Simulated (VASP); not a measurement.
Here is a VASP 6.6.1 calculation.

INCAR

```
ALGO     = Normal         # electronic algorithm
EDIFF    = 1E-7           # SCF threshold, eV
ENCUT    = 520            # plane-wave cutoff, eV
GGA      = PE             # functional
ISIF     = 2              # what is computed and relaxed
ISMEAR   = -1             # smearing method
ISPIN    = 2              # spin polarisation
LASPH    = True           # aspherical terms in the spheres
LCHARG   = False          # write CHGCAR
LMAXMIX  = 4              # l up to which the mixer works
LORBIT   = 11             # projections on sites
LREAL    = False          # projectors in reciprocal space
LWAVE    = False          # write WAVECAR
MAGMOM   = 0 0 3          # initial moments
NELM     = 100            # most SCF steps
PREC     = Accurate       # precision mode
SIGMA    = 0.05           # smearing width, eV
```

File KPOINTS:

```
k-points
0
Gamma
  8 8 4
```

The input POSCAR:

```
FeI2
1.0
    4.0400000000      0.0000000000      0.0000000000
   -2.0200000000      3.4987426313      0.0000000000
    0.0000000000      0.0000000000      6.7500000000
I Fe
2 1
Direct
    0.6666666667      0.3333333333      0.7500000000
    0.3333333333      0.6666666667      0.2500000000
    0.0000000000      0.0000000000      0.0000000000
```

File KPOINTS_OPT:

```
path GMKGALHA,LM,KH
10
line-mode
reciprocal
 0.0000000000  0.0000000000  0.0000000000  G
 0.5000000000  0.0000000000  0.0000000000  M

 0.5000000000  0.0000000000  0.0000000000  M
 0.3333333333  0.3333333333  0.0000000000  K

 0.3333333333  0.3333333333  0.0000000000  K
 0.0000000000  0.0000000000  0.0000000000  G

 0.0000000000  0.0000000000  0.0000000000  G
 0.0000000000  0.0000000000  0.5000000000  A

 0.0000000000  0.0000000000  0.5000000000  A
 0.5000000000  0.0000000000  0.5000000000  L

 0.5000000000  0.0000000000  0.5000000000  L
 0.3333333333  0.3333333333  0.5000000000  H

 0.3333333333  0.3333333333  0.5000000000  H
 0.0000000000  0.0000000000  0.5000000000  A

 0.5000000000  0.0000000000  0.5000000000  L
 0.5000000000  0.0000000000  0.0000000000  M

 0.3333333333  0.3333333333  0.0000000000  K
 0.3333333333  0.3333333333  0.5000000000  H
```

Potentials or basis: VASP PAW PBE potentials, release 64 (I, Fe).

Command:

```console
$ cat potpaw_PBE.64/I/POTCAR potpaw_PBE.64/Fe/POTCAR > POTCAR
$ mpirun -np 1 vasp_std > vasp.out
```

What does it give for the pressure?

-1.2 GPa.

What does it give for the band gap along the path?

None (metal or under the smearing width).

Estimate the net moment.

4.00 μB per cell.

What does it give for the largest force?

0.583 eV/Å.

Stress tensor (GPa, compression positive):
```
-1.06  0.00  0.00
 0.00 -1.06  0.00
 0.00  0.00 -1.45
```

Caveat: spin-orbit coupling is left out, which moves the levels of the heavy elements; the cell's inner coordinates are idealised or old, which leaves forces on the atoms; this functional lacks dispersion, which binds the layers, so the pressure and a relaxed spacing across them are unreliable; semilocal functionals often make such compounds metallic where correlation or magnetic order opens a gap, which also shifts bond lengths.

Time and hardware: the PBE band structure behind this (3 atoms in its input) took 2 min of wall time on one MPI rank of Intel Xeon 6975P-C (Granite Rapids). The host was shared with other jobs, which can slow a run.
